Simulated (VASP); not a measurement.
# K2TlGaF6 (Fm-3m) in VASP: notebook

K2TlGaF6 is run at these levels: PBEsol; tasks: single point.

Program: VASP 6.6.1. These are calculated values, not measurements. Logs are shortened: lines on timing, memory, paths and dates and some standing lists are left out, and cuts for length are marked.

### 1 The cell of the first run

The structure is cubic, space group Fm-3m (No. 225). Conventional cell: a = 9.104 Å, b = 9.104 Å, c = 9.104 Å, α = 90.00°, β = 90.00°, γ = 90.00°. K (site symmetry -43m) has 12 F at 3.24 Å and 4 Tl at 3.94 Å and 4 Ga at 3.94 Å within 4.3 Å. Tl (site symmetry m-3m) has 6 F at 2.63 Å within 3.5 Å. Ga (site symmetry m-3m) has 6 F at 1.93 Å within 2.6 Å. F (site symmetry 4mm) has 1 Ga at 1.93 Å within 2.6 Å.

### 2 Single point, PBEsol

File INCAR:

```
SYSTEM = K2TlGaF6
PREC     = Accurate       ! precision mode
ENCUT    = 520            ! plane-wave cutoff, eV
EDIFF    = 1E-6           ! SCF threshold, eV
ISMEAR   = 0              ! smearing method
SIGMA    = 0.02           ! smearing width, eV
LREAL    = .False.        ! projectors in reciprocal space
LASPH    = .True.         ! aspherical terms in the spheres
NELM     = 100            ! most SCF steps
ALGO     = Normal         ! electronic algorithm
ISIF     = 2              ! what is computed and relaxed
LWAVE    = .False.        ! write WAVECAR
LCHARG   = .False.        ! write CHGCAR
GGA      = PS             ! functional
NBANDS   = 54             ! bands
```

File KPOINTS:

```
regular mesh
0
Gamma
  3 3 3
  0 0 0
```

File POSCAR:

```
K2TlGaF6
1.0
    6.4377770000      0.0000000000      0.0000000000
    3.2188885000      5.5752784259      0.0000000000
    3.2188885000      1.8584261420      5.2564229093
K Tl Ga F
2 1 1 6
Direct
    0.7500000000      0.7500000000      0.7500000000
    0.2500000000      0.2500000000      0.2500000000
    0.5000000000      0.5000000000      0.5000000000
    0.0000000000      0.0000000000      0.0000000000
    0.7883600000      0.2116400000      0.2116400000
    0.2116400000      0.2116400000      0.7883600000
    0.2116400000      0.7883600000      0.7883600000
    0.2116400000      0.7883600000      0.2116400000
    0.7883600000      0.2116400000      0.7883600000
    0.7883600000      0.7883600000      0.2116400000
```

Potentials or basis: VASP PAW PBE potentials, release 64 (K_sv, Tl_d, Ga_d, F).

Launch:

```sh
$ cat potpaw_PBE.64/K_sv/POTCAR potpaw_PBE.64/Tl_d/POTCAR potpaw_PBE.64/Ga_d/POTCAR potpaw_PBE.64/F/POTCAR > POTCAR
$ mpirun -np 1 vasp_std > vasp.out
```

OUTCAR:

```text
SYSTEM = K2TlGaF6
   PREC = Accurate
   ENCUT = 520
   EDIFF = 1E-6
   ISMEAR = 0
   LREAL = .False.
   LASPH = .True.
   NELM = 100
   ISIF = 2
   GGA = PS

 ion  position               nearest neighbor table
   1  0.750  0.750  0.750-   3 3.94   3 3.94   3 3.94   3 3.94
   2  0.250  0.250  0.250-   3 3.94   3 3.94   3 3.94   3 3.94
   3  0.500  0.500  0.500-   6 2.63  10 2.63   9 2.63   8 2.63   7 2.63   5 2.63   2 3.94   1 3.94
                             1 3.94   2 3.94   2 3.94   1 3.94   2 3.94   1 3.94
   4  0.000  0.000  0.000-   6 1.93  10 1.93   9 1.93   8 1.93   7 1.93   5 1.93
   5  0.788  0.212  0.212-   4 1.93   3 2.63
   6  0.212  0.212  0.788-   4 1.93   3 2.63
   7  0.212  0.788  0.788-   4 1.93   3 2.63
   8  0.212  0.788  0.212-   4 1.93   3 2.63
   9  0.788  0.212  0.788-   4 1.93   3 2.63
  10  0.788  0.788  0.212-   4 1.93   3 2.63

  LATTYP: Found a face centered cubic cell.
 ALAT       =     9.1043915449

  Lattice vectors:

 A1 = (   6.4377770000,   0.0000000000,   0.0000000000)
 A2 = (   3.2188885000,   5.5752784259,   0.0000000000)
 A3 = (   3.2188885000,   1.8584261420,   5.2564229093)

Analysis of symmetry for initial positions (statically):
=====================================================================
 Subroutine PRICEL returns:
 Original cell was already a primitive cell.

 Routine SETGRP: Setting up the symmetry group for a
 face centered cubic supercell.

 Subroutine GETGRP returns: Found 48 space group operations
 (whereof 48 operations were pure point group operations)
 out of a pool of 48 trial point group operations.

The static configuration has the point symmetry O_h .

Analysis of symmetry for dynamics (positions and initial velocities):
=====================================================================
 Subroutine PRICEL returns:
 Original cell was already a primitive cell.

 Routine SETGRP: Setting up the symmetry group for a
 face centered cubic supercell.

 Subroutine GETGRP returns: Found 48 space group operations
 (whereof 48 operations were pure point group operations)
 out of a pool of 48 trial point group operations.

The dynamic configuration has the point symmetry O_h .

 Subroutine INISYM returns: Found 48 space group operations
 (whereof 48 operations are pure point group operations),
 and found     1 'primitive' translations

----------------------------------------------------------------------------------------

                                     Primitive cell

  volume of cell :     188.6656

  direct lattice vectors                    reciprocal lattice vectors
     6.437777000  0.000000000  0.000000000     0.155333122 -0.089681620 -0.063414481
     3.218888500  5.575278426  0.000000000     0.000000000  0.179363240 -0.063414482
     3.218888500  1.858426142  5.256422909     0.000000000  0.000000000  0.190243444

  length of vectors
     6.437777000  6.437777000  6.437777000     0.190243444  0.190243444  0.190243444

  position of ions in fractional coordinates (direct lattice)
     0.750000000  0.750000000  0.750000000
     0.250000000  0.250000000  0.250000000
     0.500000000  0.500000000  0.500000000
     0.000000000  0.000000000  0.000000000
     0.788360000  0.211640000  0.211640000
     0.211640000  0.211640000  0.788360000
     0.211640000  0.788360000  0.788360000
     0.211640000  0.788360000  0.211640000
     0.788360000  0.211640000  0.788360000
     0.788360000  0.788360000  0.211640000

  ion indices of the primitive-cell ions
   primitive index   ion index
                 1           1
                 2           2
                 3           3
                 4           4
                 5           5
                 6           6
                 7           7
                 8           8
                 9           9
                10          10

----------------------------------------------------------------------------------------

 KPOINTS: regular mesh

Automatic generation of k-mesh.
 Grid dimensions read from file:
 generate k-points for:    3    3    3

 Generating k-lattice:

  Cartesian coordinates                     Fractional coordinates (reciprocal lattice)
     0.051777707 -0.029893873 -0.021138160     0.333333333  0.000000000  0.000000000
     0.000000000  0.059787747 -0.021138161     0.000000000  0.333333333  0.000000000
     0.000000000  0.000000000  0.063414481     0.000000000  0.000000000  0.333333333

  Length of vectors
     0.063414481  0.063414481  0.063414481

  Shift w.r.t. Gamma in fractional coordinates (k-lattice)
     0.000000000  0.000000000  0.000000000

 Subroutine IBZKPT returns following result:
 ===========================================

 Found      4 irreducible k-points:

 Following reciprocal coordinates:
            Coordinates               Weight
  0.000000  0.000000  0.000000      1.000000
  0.333333  0.000000 -0.000000      8.000000
  0.333333  0.333333  0.000000      6.000000
 -0.333333  0.333333  0.000000     12.000000
   k-points           NKPTS =      4   k-points in BZ     NKDIM =      4   number of bands    NBANDS=     54
   number of dos      NEDOS =    301   number of ions     NIONS =     10
   total plane-waves  NPLWV = 110592
   dimension x,y,z NGX =    48 NGY =   48 NGZ =   48
   dimension x,y,z NGXF=    96 NGYF=   96 NGZF=   96
   ions per type =               2   1   1   6
   NGX,Y,Z   is equivalent  to a cutoff of  12.40, 12.40, 12.40 a.u.
   NGXF,Y,Z  is equivalent  to a cutoff of  24.79, 24.79, 24.79 a.u.
 SYSTEM =  K2TlGaF6
   PREC   = accura    normal or accurate (medium, high low for compatibility)
   ISTART =      0    job   : 0-new  1-cont  2-samecut
   ICHARG =      2    charge: 1-file 2-atom 10-const
   ISPIN  =      1    spin polarized calculation?
   LNONCOLLINEAR =      F non collinear calculations
   LSORBIT =      F    spin-orbit coupling
   LASPH  =      T    aspherical Exc in radial PAW
   ENCUT  =  520.0 eV  38.22 Ry    6.18 a.u.  11.97 11.97 11.97*2*pi/ulx,y,z
   NELM   =    100;   NELMIN=  2; NELMDL= -5     # of ELM steps
   EDIFF  = 0.1E-05   stopping-criterion for ELM
   LREAL  =      F    real-space projection
   EDIFFG = 0.1E-04   stopping-criterion for IOM
   NSW    =      0    number of steps for IOM
   IBRION =     -1    ionic relax: 0-MD 1-quasi-New 2-CG
   NFREE  =      0    steps in history (QN), initial steepest desc. (CG)
   ISIF   =      2    stress and relaxation
   ISYM   =      2    0-nonsym 1-usesym 2-fastsym
   POTIM  = 0.5000    time-step for ionic-motion
   TEBEG  =    0.0;   TEEND  =   0.0 temperature during run
   PSTRESS=    0.0 pullay stress
   NELECT =      86.0000    total number of electrons
   NUPDOWN=      -1.0000    fix difference up-down
   EMIN   =  10.00;   EMAX   =-10.00  energy-range for DOS
   EFERMI =   0.00;   METHOD = LEGACY
   ISMEAR =     0;   SIGMA  =   0.02  broadening in eV -4-tet -1-fermi 0-gaus
   EFERMI_NEDOS =   21; number of points for ismear=-14 and -15
   IALGO  =     38    algorithm
   IMIX   =      4    mixing-type and parameters
     AMIX     =   0.40;   BMIX     =  1.00
     AMIX_MAG =   1.60;   BMIX_MAG =  1.00
  volume/ion in A,a.u.               =      18.87       127.32
  Fermi-wavevector in a.u.,A,eV,Ry     =   1.259921  2.380906 21.597908  1.587401
  Thomas-Fermi vector in A             =   2.393457
   LORBIT       =      0    0 simple, 1 ext, 2 COOP (PROOUT), +10 PAW based schemes
   GGA     = PS    functional components
   LHFCALC =     F    Hartree Fock is set to
   AEXX    =    0.0000 exact exchange contribution
   IVDW    =     0    specifies the selected vdW correction
   LEPSILON=     F    determine dielectric tensor
   LRPA    =     F    only Hartree local field effects (RPA)
 non-spin polarized calculation
 Gauss-broadening in eV      SIGMA  =   0.02
  energy-cutoff  :      520.00
  volume of cell :      188.67
 maximum number of plane-waves:      5118
   NGX = 23   NGY = 23   NGZ = 23

 number of electron      85.9999983 magnetization

 Free energy of the ion-electron system (eV)
  ---------------------------------------------------
  ext. energy  EPLUGINS =         0.00000000
  ---------------------------------------------------
  free energy    TOTEN  =       -45.22465323 eV

  energy without entropy =      -45.22465323  energy(sigma->0) =      -45.22465323

 E-fermi :  -0.5417     XC(G=0):  -8.6168

 val. band max:       -0.7059015065   @ k =  -0.3333   0.3333   0.0000
 cond. band min:       3.7399920904   @ k =   0.3333   0.0000  -0.0000
 fundamental gap:      4.4458935969
 Fermi energy:        -0.5416793312

 k-point     1 :       0.0000    0.0000    0.0000
  band No.  band energies     occupation
      1     -28.8573      2.00000
      2     -28.8501      2.00000
      3     -22.1585      2.00000
      4     -21.6390      2.00000
      5     -21.6390      2.00000
      6     -21.6390      2.00000
[... 46 lines left out ...]
     53       8.6410      0.00000
     54       8.6411      0.00000

 k-point     2 :       0.3333    0.0000   -0.0000
  band No.  band energies     occupation
      1     -28.8553      2.00000
      2     -28.8517      2.00000
      3     -22.1429      2.00000
      4     -21.6614      2.00000
      5     -21.6377      2.00000
      6     -21.6377      2.00000
[... 46 lines left out ...]
     53       8.3967      0.00000
     54       8.6037      0.00000

 k-point     3 :       0.3333    0.3333    0.0000
  band No.  band energies     occupation
      1     -28.8552      2.00000
      2     -28.8517      2.00000
      3     -22.1419      2.00000
      4     -21.6466      2.00000
      5     -21.6414      2.00000
      6     -21.6414      2.00000
[... 46 lines left out ...]
     53       8.6149      0.00000
     54       9.0697      0.00000

 k-point     4 :      -0.3333    0.3333    0.0000
  band No.  band energies     occupation
      1     -28.8534      2.00000
      2     -28.8534      2.00000
      3     -22.1366      2.00000
      4     -21.6577      2.00000
      5     -21.6418      2.00000
      6     -21.6393      2.00000
[... 46 lines left out ...]
     53       8.5188      0.00000
     54       8.9470      0.00000

------------------------ aborting loop because EDIFF is reached ----------------------------------------

  FORCE on cell =-STRESS in cart. coord.  units (eV):
  Direction    XX          YY          ZZ          XY          YZ          ZX
  --------------------------------------------------------------------------------------
  -------------------------------------------------------------------------------------
  Total       -2.7418858     -2.7418858     -2.7418858     -0.0000000     -0.0000000     -0.0000000
  in kB      -23.2845125    -23.2845125    -23.2845125     -0.0000000     -0.0000000     -0.0000000
  external PRESSURE =     -23.2845125 kB  Pullay stress =       0.0000000 kB

 VOLUME and BASIS-vectors are now :
 -----------------------------------------------------------------------------
  energy-cutoff  :      520.00
  volume of cell :      188.67
      direct lattice vectors                 reciprocal lattice vectors
     6.437777000  0.000000000  0.000000000     0.155333122 -0.089681620 -0.063414481
     3.218888500  5.575278426  0.000000000     0.000000000  0.179363240 -0.063414482
     3.218888500  1.858426142  5.256422909     0.000000000  0.000000000  0.190243444

 POSITION                                       TOTAL-FORCE (eV/Angst)
 -----------------------------------------------------------------------------------
      9.65667      5.57528      3.94232         0.000000      0.000000     -0.000000
      3.21889      1.85843      1.31411         0.000000     -0.000000     -0.000000
      6.43778      3.71685      2.62821         0.000000      0.000000      0.000000
      0.00000      0.00000      0.00000         0.000000     -0.000000      0.000000
      6.43778      1.57327      1.11247         0.000000     -0.106024     -0.074970
      4.58138      2.64506      4.14395        -0.091820     -0.053012      0.074970
      6.43778      5.86044      4.14395         0.000000      0.106024      0.074970
      4.58138      4.78864      1.11247        -0.091820      0.053012     -0.074970
      8.29417      2.64506      4.14395         0.091820     -0.053012      0.074970
      8.29417      4.78864      1.11247         0.091820      0.053012     -0.074970
 -----------------------------------------------------------------------------------
    total drift:                               -0.000000     -0.000000     -0.000000

  FREE ENERGIE OF THE ION-ELECTRON SYSTEM (eV)
  ---------------------------------------------------
  free  energy   TOTEN  =       -45.2246532331 eV

  energy  without entropy=      -45.2246532331  energy(sigma->0) =      -45.22465323
```

Run time: 42 s. Hardware: 1 thread of AMD EPYC 9R14 (Zen 4), shared host; peak memory 0.31 GiB.

What came out:

* Free energy: -45.2247 eV
* Pressure: -2.3 GPa
* Largest force: 0.130 eV/Å
* Band gap on the k mesh: 4.45 eV, indirect (least direct gap 4.90 eV)

Forces in eV/Å, atoms in the order of the input:
```
K    0.000  0.000  0.000
K    0.000  0.000  0.000
Tl   0.000  0.000  0.000
Ga   0.000  0.000  0.000
F    0.000 -0.106 -0.075
F   -0.092 -0.053  0.075
F    0.000  0.106  0.075
F   -0.092  0.053 -0.075
F    0.092 -0.053  0.075
F    0.092  0.053 -0.075
```

Caveat: the PAW data sets were made with another functional, which shifts forces and pressure a little; spin-orbit coupling is left out, which moves the levels of the heavy elements.

### 3 Single point, PBEsol

File INCAR:

```
PREC     = Accurate       # precision mode
ENCUT    = 520            # plane-wave cutoff, eV
EDIFF    = 1E-7           # SCF threshold, eV
ISMEAR   = 0              # smearing method
SIGMA    = 0.02           # smearing width, eV
LREAL    = False          # projectors in reciprocal space
LASPH    = True           # aspherical terms in the spheres
NELM     = 80             # most SCF steps
ALGO     = Normal         # electronic algorithm
ISIF     = 2              # what is computed and relaxed
LWAVE    = False          # write WAVECAR
LCHARG   = True           # write CHGCAR
GGA      = PS             # functional
LELF     = True           # ELF
LVHAR    = True         
NBANDS   = 54             # bands
```

File KPOINTS:

```
Automatic mesh
0
Gamma
  3 3 3
```

POSCAR is that of step 2.

Potentials or basis: VASP PAW PBE potentials, release 64 (K_sv, Tl_d, Ga_d, F).

Launch:

```sh
$ cat potpaw_PBE.64/K_sv/POTCAR potpaw_PBE.64/Tl_d/POTCAR potpaw_PBE.64/Ga_d/POTCAR potpaw_PBE.64/F/POTCAR > POTCAR
$ mpirun -np 1 vasp_std > vasp.out
```

Wall time 46 s (1 thread of AMD EPYC 9R14 (Zen 4), shared host); peak memory 0.31 GiB.

Results (log left out):

| Item | Value |
| --- | --- |
| Free energy | -45.2247 eV |
| Pressure | -2.3 GPa |
| Largest force | 0.130 eV/Å |
| Band gap on the k mesh | 4.45 eV, indirect (least direct gap 4.90 eV) |

Forces in eV/Å, atoms in the order of the input:
```
K    0.000  0.000  0.000
K    0.000  0.000  0.000
Tl   0.000  0.000  0.000
Ga   0.000  0.000  0.000
F    0.000 -0.106 -0.075
F   -0.092 -0.053  0.075
F    0.000  0.106  0.075
F   -0.092  0.053 -0.075
F    0.092 -0.053  0.075
F    0.092  0.053 -0.075
```

Levels at points of the mesh, in eV from the valence-band top:
| k point | band 41 | band 42 | band 43 | band 44 | band 45 | band 46 |
| --- | --- | --- | --- | --- | --- | --- |
| (0.00, 0.00, 0.00) | -1.52 | -1.52 | -1.52 | 5.58 | 5.70 | 5.70 |

Caveat: the PAW data sets were made with another functional, which shifts forces and pressure a little; spin-orbit coupling is left out, which moves the levels of the heavy elements.
